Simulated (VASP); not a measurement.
# In4Te5 in VASP: a series of runs

Runs on In4Te5. Level: PBE. Tasks: single point.

Program: VASP 6.6.1. These are calculated values, not measurements. Logs are shortened: lines on timing, memory, paths and dates and some standing lists are left out, and cuts for length are marked.

## Step 1: The slab as given

The cell holds a slab with vacuum, 9 atoms: a = 4.474 Å, b = 6.449 Å, c = 24.324 Å, α = 90.00°, β = 90.00°, γ = 90.00°.

## Step 2: Single point, PBE

The input, INCAR:

```
  PREC = Accurate
  ENCUT = 400
  EDIFF = 1E-7
  ISMEAR = 1
  SIGMA = 0.1
  LREAL = False
  LASPH = True
  NELM = 120
  ALGO = Normal
  ISIF = 2
  LWAVE = False
  LCHARG = False
  LDIPOL = True
  IDIPOL = 3
  DIPOL = 0.5 0.5 0.500
  GGA = PE
  NBANDS = 58
  LVHAR = True
  LVACPOTAV = True
```

The input, KPOINTS:

```
regular mesh
0
Gamma
  9 7 1
```

The input, POSCAR:

```
In4Te5
1.0
    4.4741830000      0.0000000000      0.0000000000
    0.0000000000      6.4487166250      0.0000000000
    0.0000000000      0.0000000000     24.3237846624
Te In
5 4
Direct
    0.5000000000      0.5234335000      0.3083401742
    0.0000000000      0.0234335000      0.4159303623
    0.5000000000      0.4731835000      0.5000000000
    0.0000000000      0.0234335000      0.5840696377
    0.5000000000      0.5234335000      0.6916598258
    0.0000000000      0.2400540000      0.3132247216
    0.5000000000      0.7400540000      0.4110458149
    0.5000000000      0.7400540000      0.5889541851
    0.0000000000      0.2400540000      0.6867752784
```

Potentials or basis: VASP PAW PBE potentials, release 64 (Te, In_d).

On the command line:

```console
> cat potpaw_PBE.64/Te/POTCAR potpaw_PBE.64/In_d/POTCAR > POTCAR
> mpirun -np 1 vasp_std > vasp.out
```

OUTCAR:

```text
PREC = Accurate
   ENCUT = 400
   EDIFF = 1E-7
   ISMEAR = 1
   LREAL = False
   LASPH = True
   NELM = 120
   ISIF = 2
   GGA = PE

 Found     20 irreducible k-points:

 Following reciprocal coordinates:
            Coordinates               Weight
  0.000000  0.000000  0.000000      1.000000
  0.111111  0.000000  0.000000      2.000000
  0.222222  0.000000  0.000000      2.000000
  0.333333  0.000000  0.000000      2.000000
  0.444444  0.000000  0.000000      2.000000
  0.000000  0.142857  0.000000      2.000000
   k-points           NKPTS =     20   k-points in BZ     NKDIM =     20   number of bands    NBANDS=     58
   number of dos      NEDOS =    301   number of ions     NIONS =      9
   total plane-waves  NPLWV = 201600
   dimension x,y,z NGX =    30 NGY =   42 NGZ =  160
   dimension x,y,z NGXF=    60 NGYF=   84 NGZF=  320
   ions per type =               5   4
   NGX,Y,Z   is equivalent  to a cutoff of  11.15, 10.83, 10.94 a.u.
   NGXF,Y,Z  is equivalent  to a cutoff of  22.29, 21.65, 21.87 a.u.
 SYSTEM =  unknown system
   PREC   = accura    normal or accurate (medium, high low for compatibility)
   ISTART =      0    job   : 0-new  1-cont  2-samecut
   ICHARG =      2    charge: 1-file 2-atom 10-const
   ISPIN  =      1    spin polarized calculation?
   LNONCOLLINEAR =      F non collinear calculations
   LSORBIT =      F    spin-orbit coupling
   LASPH  =      T    aspherical Exc in radial PAW
   ENCUT  =  400.0 eV  29.40 Ry    5.42 a.u.   7.30 10.52 39.67*2*pi/ulx,y,z
   NELM   =    120;   NELMIN=  2; NELMDL= -5     # of ELM steps
   EDIFF  = 0.1E-06   stopping-criterion for ELM
   LREAL  =      F    real-space projection
   EDIFFG = 0.1E-05   stopping-criterion for IOM
   NSW    =      0    number of steps for IOM
   IBRION =     -1    ionic relax: 0-MD 1-quasi-New 2-CG
   NFREE  =      0    steps in history (QN), initial steepest desc. (CG)
   ISIF   =      2    stress and relaxation
   ISYM   =      2    0-nonsym 1-usesym 2-fastsym
   POTIM  = 0.5000    time-step for ionic-motion
   TEBEG  =    0.0;   TEEND  =   0.0 temperature during run
   PSTRESS=    0.0 pullay stress
   NELECT =      82.0000    total number of electrons
   NUPDOWN=      -1.0000    fix difference up-down
   EMIN   =  10.00;   EMAX   =-10.00  energy-range for DOS
   EFERMI =   0.00;   METHOD = LEGACY
   ISMEAR =     1;   SIGMA  =   0.10  broadening in eV -4-tet -1-fermi 0-gaus
   EFERMI_NEDOS =   21; number of points for ismear=-14 and -15
   IALGO  =     38    algorithm
   IMIX   =      4    mixing-type and parameters
     AMIX     =   0.40;   BMIX     =  1.00
     AMIX_MAG =   1.60;   BMIX_MAG =  1.00
  volume/ion in A,a.u.               =      77.98       526.23
  Fermi-wavevector in a.u.,A,eV,Ry     =   0.800338  1.512419  8.715086  0.640541
  Thomas-Fermi vector in A             =   1.907614
   LORBIT       =      0    0 simple, 1 ext, 2 COOP (PROOUT), +10 PAW based schemes
   GGA     = PE    functional components
   LHFCALC =     F    Hartree Fock is set to
   AEXX    =    0.0000 exact exchange contribution
   IVDW    =     0    specifies the selected vdW correction
   LEPSILON=     F    determine dielectric tensor
   LRPA    =     F    only Hartree local field effects (RPA)
 non-spin polarized calculation
 Methfessel and Paxton  Order N= 1 SIGMA  =   0.10
  energy-cutoff  :      400.00
  volume of cell :      701.81
 maximum number of plane-waves:     12791
 NGX is ok and might be reduce to    30
   NGX = 15   NGY = 21   NGZ = 79

 number of electron      82.0000004 magnetization

 dipolmoment           0.000000      0.000000     -0.000000 electrons x Angstroem

 Free energy of the ion-electron system (eV)
  ---------------------------------------------------
  ext. energy  EPLUGINS =         0.00000000
  ---------------------------------------------------
  free energy    TOTEN  =       -27.15927504 eV

  energy without entropy =      -27.16370145  energy(sigma->0) =      -27.16075051

 E-fermi :  -0.1500     XC(G=0):  -4.5724

 val. band max:       -0.1574915210   @ k =   0.0000   0.2857   0.0000
 cond. band min:      -0.1395181199   @ k =   0.0000   0.0000   0.0000
 fundamental gap:      0.0179734011
 Fermi energy:        -0.1500061200

 k-point     1 :       0.0000    0.0000    0.0000
  band No.  band energies     occupation
      1     -15.0463      2.00000
      2     -15.0240      2.00000
      3     -15.0182      2.00000
      4     -14.9792      2.00000
      5     -14.9768      2.00000
      6     -14.9758      2.00000
[... 45 lines left out ...]
     52       3.6631      0.00000
     53       3.7965      0.00000

 k-point     2 :       0.1111    0.0000    0.0000
  band No.  band energies     occupation
      1     -15.0451      2.00000
      2     -15.0243      2.00000
      3     -15.0189      2.00000
      4     -14.9867      2.00000
      5     -14.9810      2.00000
      6     -14.9701      2.00000
[... 45 lines left out ...]
     52       3.8288      0.00000
     53       3.8707      0.00000
[... 166 lines left out ...]
     52       4.0971      0.00000
     53       4.1955      0.00000

 k-point     6 :       0.0000    0.1429    0.0000
  band No.  band energies     occupation
      1     -15.0468      2.00000
      2     -15.0233      2.00000
      3     -15.0175      2.00000
      4     -14.9795      2.00000
      5     -14.9768      2.00000
      6     -14.9758      2.00000
[... 45 lines left out ...]
     52       3.7307      0.00000
     53       3.8765      0.00000

 [... further k-points ...]

 [bands above 53 left out]

------------------------ aborting loop because EDIFF is reached ----------------------------------------

  FORCE on cell =-STRESS in cart. coord.  units (eV):
  Direction    XX          YY          ZZ          XY          YZ          ZX
  --------------------------------------------------------------------------------------
  -------------------------------------------------------------------------------------
  Total        1.5795140      1.6258087      0.0535246      0.0000000      0.0000000      0.0000000
  in kB        3.6059183      3.7116058      0.1221928      0.0000000      0.0000000      0.0000000
  external PRESSURE =       2.4799056 kB  Pullay stress =       0.0000000 kB

 VOLUME and BASIS-vectors are now :
 -----------------------------------------------------------------------------
  energy-cutoff  :      400.00
  volume of cell :      701.81
      direct lattice vectors                 reciprocal lattice vectors
     4.474183000  0.000000000  0.000000000     0.223504492  0.000000000  0.000000000
     0.000000000  6.448716625  0.000000000     0.000000000  0.155069614  0.000000000
     0.000000000  0.000000000 24.323784662     0.000000000  0.000000000  0.041112023

 POSITION                                       TOTAL-FORCE (eV/Angst)
 -----------------------------------------------------------------------------------
      2.23709      3.37547      7.50000        -0.000000      0.341775     -0.042558
      0.00000      0.15112     10.11700        -0.000000     -0.043349      0.546001
      2.23709      3.05143     12.16189        -0.000000     -0.169578     -0.000000
      0.00000      0.15112     14.20678        -0.000000     -0.043349     -0.546001
      2.23709      3.37547     16.82378        -0.000000      0.341775      0.042558
      0.00000      1.54804      7.61881         0.000000     -0.230195     -0.240112
      2.23709      4.77240      9.99819        -0.000000      0.016558      0.045903
      2.23709      4.77240     14.32559        -0.000000      0.016558     -0.045903
      0.00000      1.54804     16.70497        -0.000000     -0.230195      0.240112
 -----------------------------------------------------------------------------------
    total drift:                                0.000000     -0.004313      0.000013

  FREE ENERGIE OF THE ION-ELECTRON SYSTEM (eV)
  ---------------------------------------------------
  free  energy   TOTEN  =       -27.1592750424 eV

  energy  without entropy=      -27.1637014465  energy(sigma->0) =      -27.16075051

 vacuum level on the upper side and lower side of the slab         4.182         4.182
```

Run time: 12 min. Hardware: 1 thread of AMD EPYC 9R45 (Zen 5), shared host; peak memory 0.72 GiB.

The run converged, but some of its settings lie outside the range that counts as converged, so its numbers aren't taken as properties of the slab.

Results:

* Free energy: -27.1593 eV
* Largest force: 0.548 eV/Å
* Band gap on the k mesh: none (metal or under the smearing width)
* Work function of the upper face: 4.33 eV
* Work function of the lower face: 4.33 eV

## Step 3: Single point, PBE

This run uses another cell than the first one, of 87.60 Å³/atom, 1.123 times its volume.

INCAR is that of step 2.

KPOINTS is that of step 2.

The input, POSCAR:

```
In4Te5
1.0
    4.4741830000      0.0000000000      0.0000000000
    0.0000000000      6.4487166250      0.0000000000
    0.0000000000      0.0000000000     27.3237846624
Te In
5 4
Direct
    0.5000000000      0.5234335000      0.3293833600
    0.0000000000      0.0234335000      0.4251607422
    0.5000000000      0.4731835000      0.5000000000
    0.0000000000      0.0234335000      0.5748392578
    0.5000000000      0.5234335000      0.6706166400
    0.0000000000      0.2400540000      0.3337316112
    0.5000000000      0.7400540000      0.4208124910
    0.5000000000      0.7400540000      0.5791875090
    0.0000000000      0.2400540000      0.6662683888
```

Potentials or basis: VASP PAW PBE potentials, release 64 (Te, In_d).

On the command line:

```console
> cat potpaw_PBE.64/Te/POTCAR potpaw_PBE.64/In_d/POTCAR > POTCAR
> mpirun -np 1 vasp_std > vasp.out
```

Wall time 14 min (1 thread of AMD EPYC 9R45 (Zen 5), shared host); peak memory 0.77 GiB.

The run converged, but some of its settings lie outside the range that counts as converged, so its numbers aren't taken as properties of the slab.

Results:

| Property | Result |
| --- | --- |
| Free energy | -27.1592 eV |
| Largest force | 0.548 eV/Å |
| Band gap on the k mesh | none (metal or under the smearing width) |
| Work function of the upper face | 4.33 eV |
| Work function of the lower face | 4.33 eV |
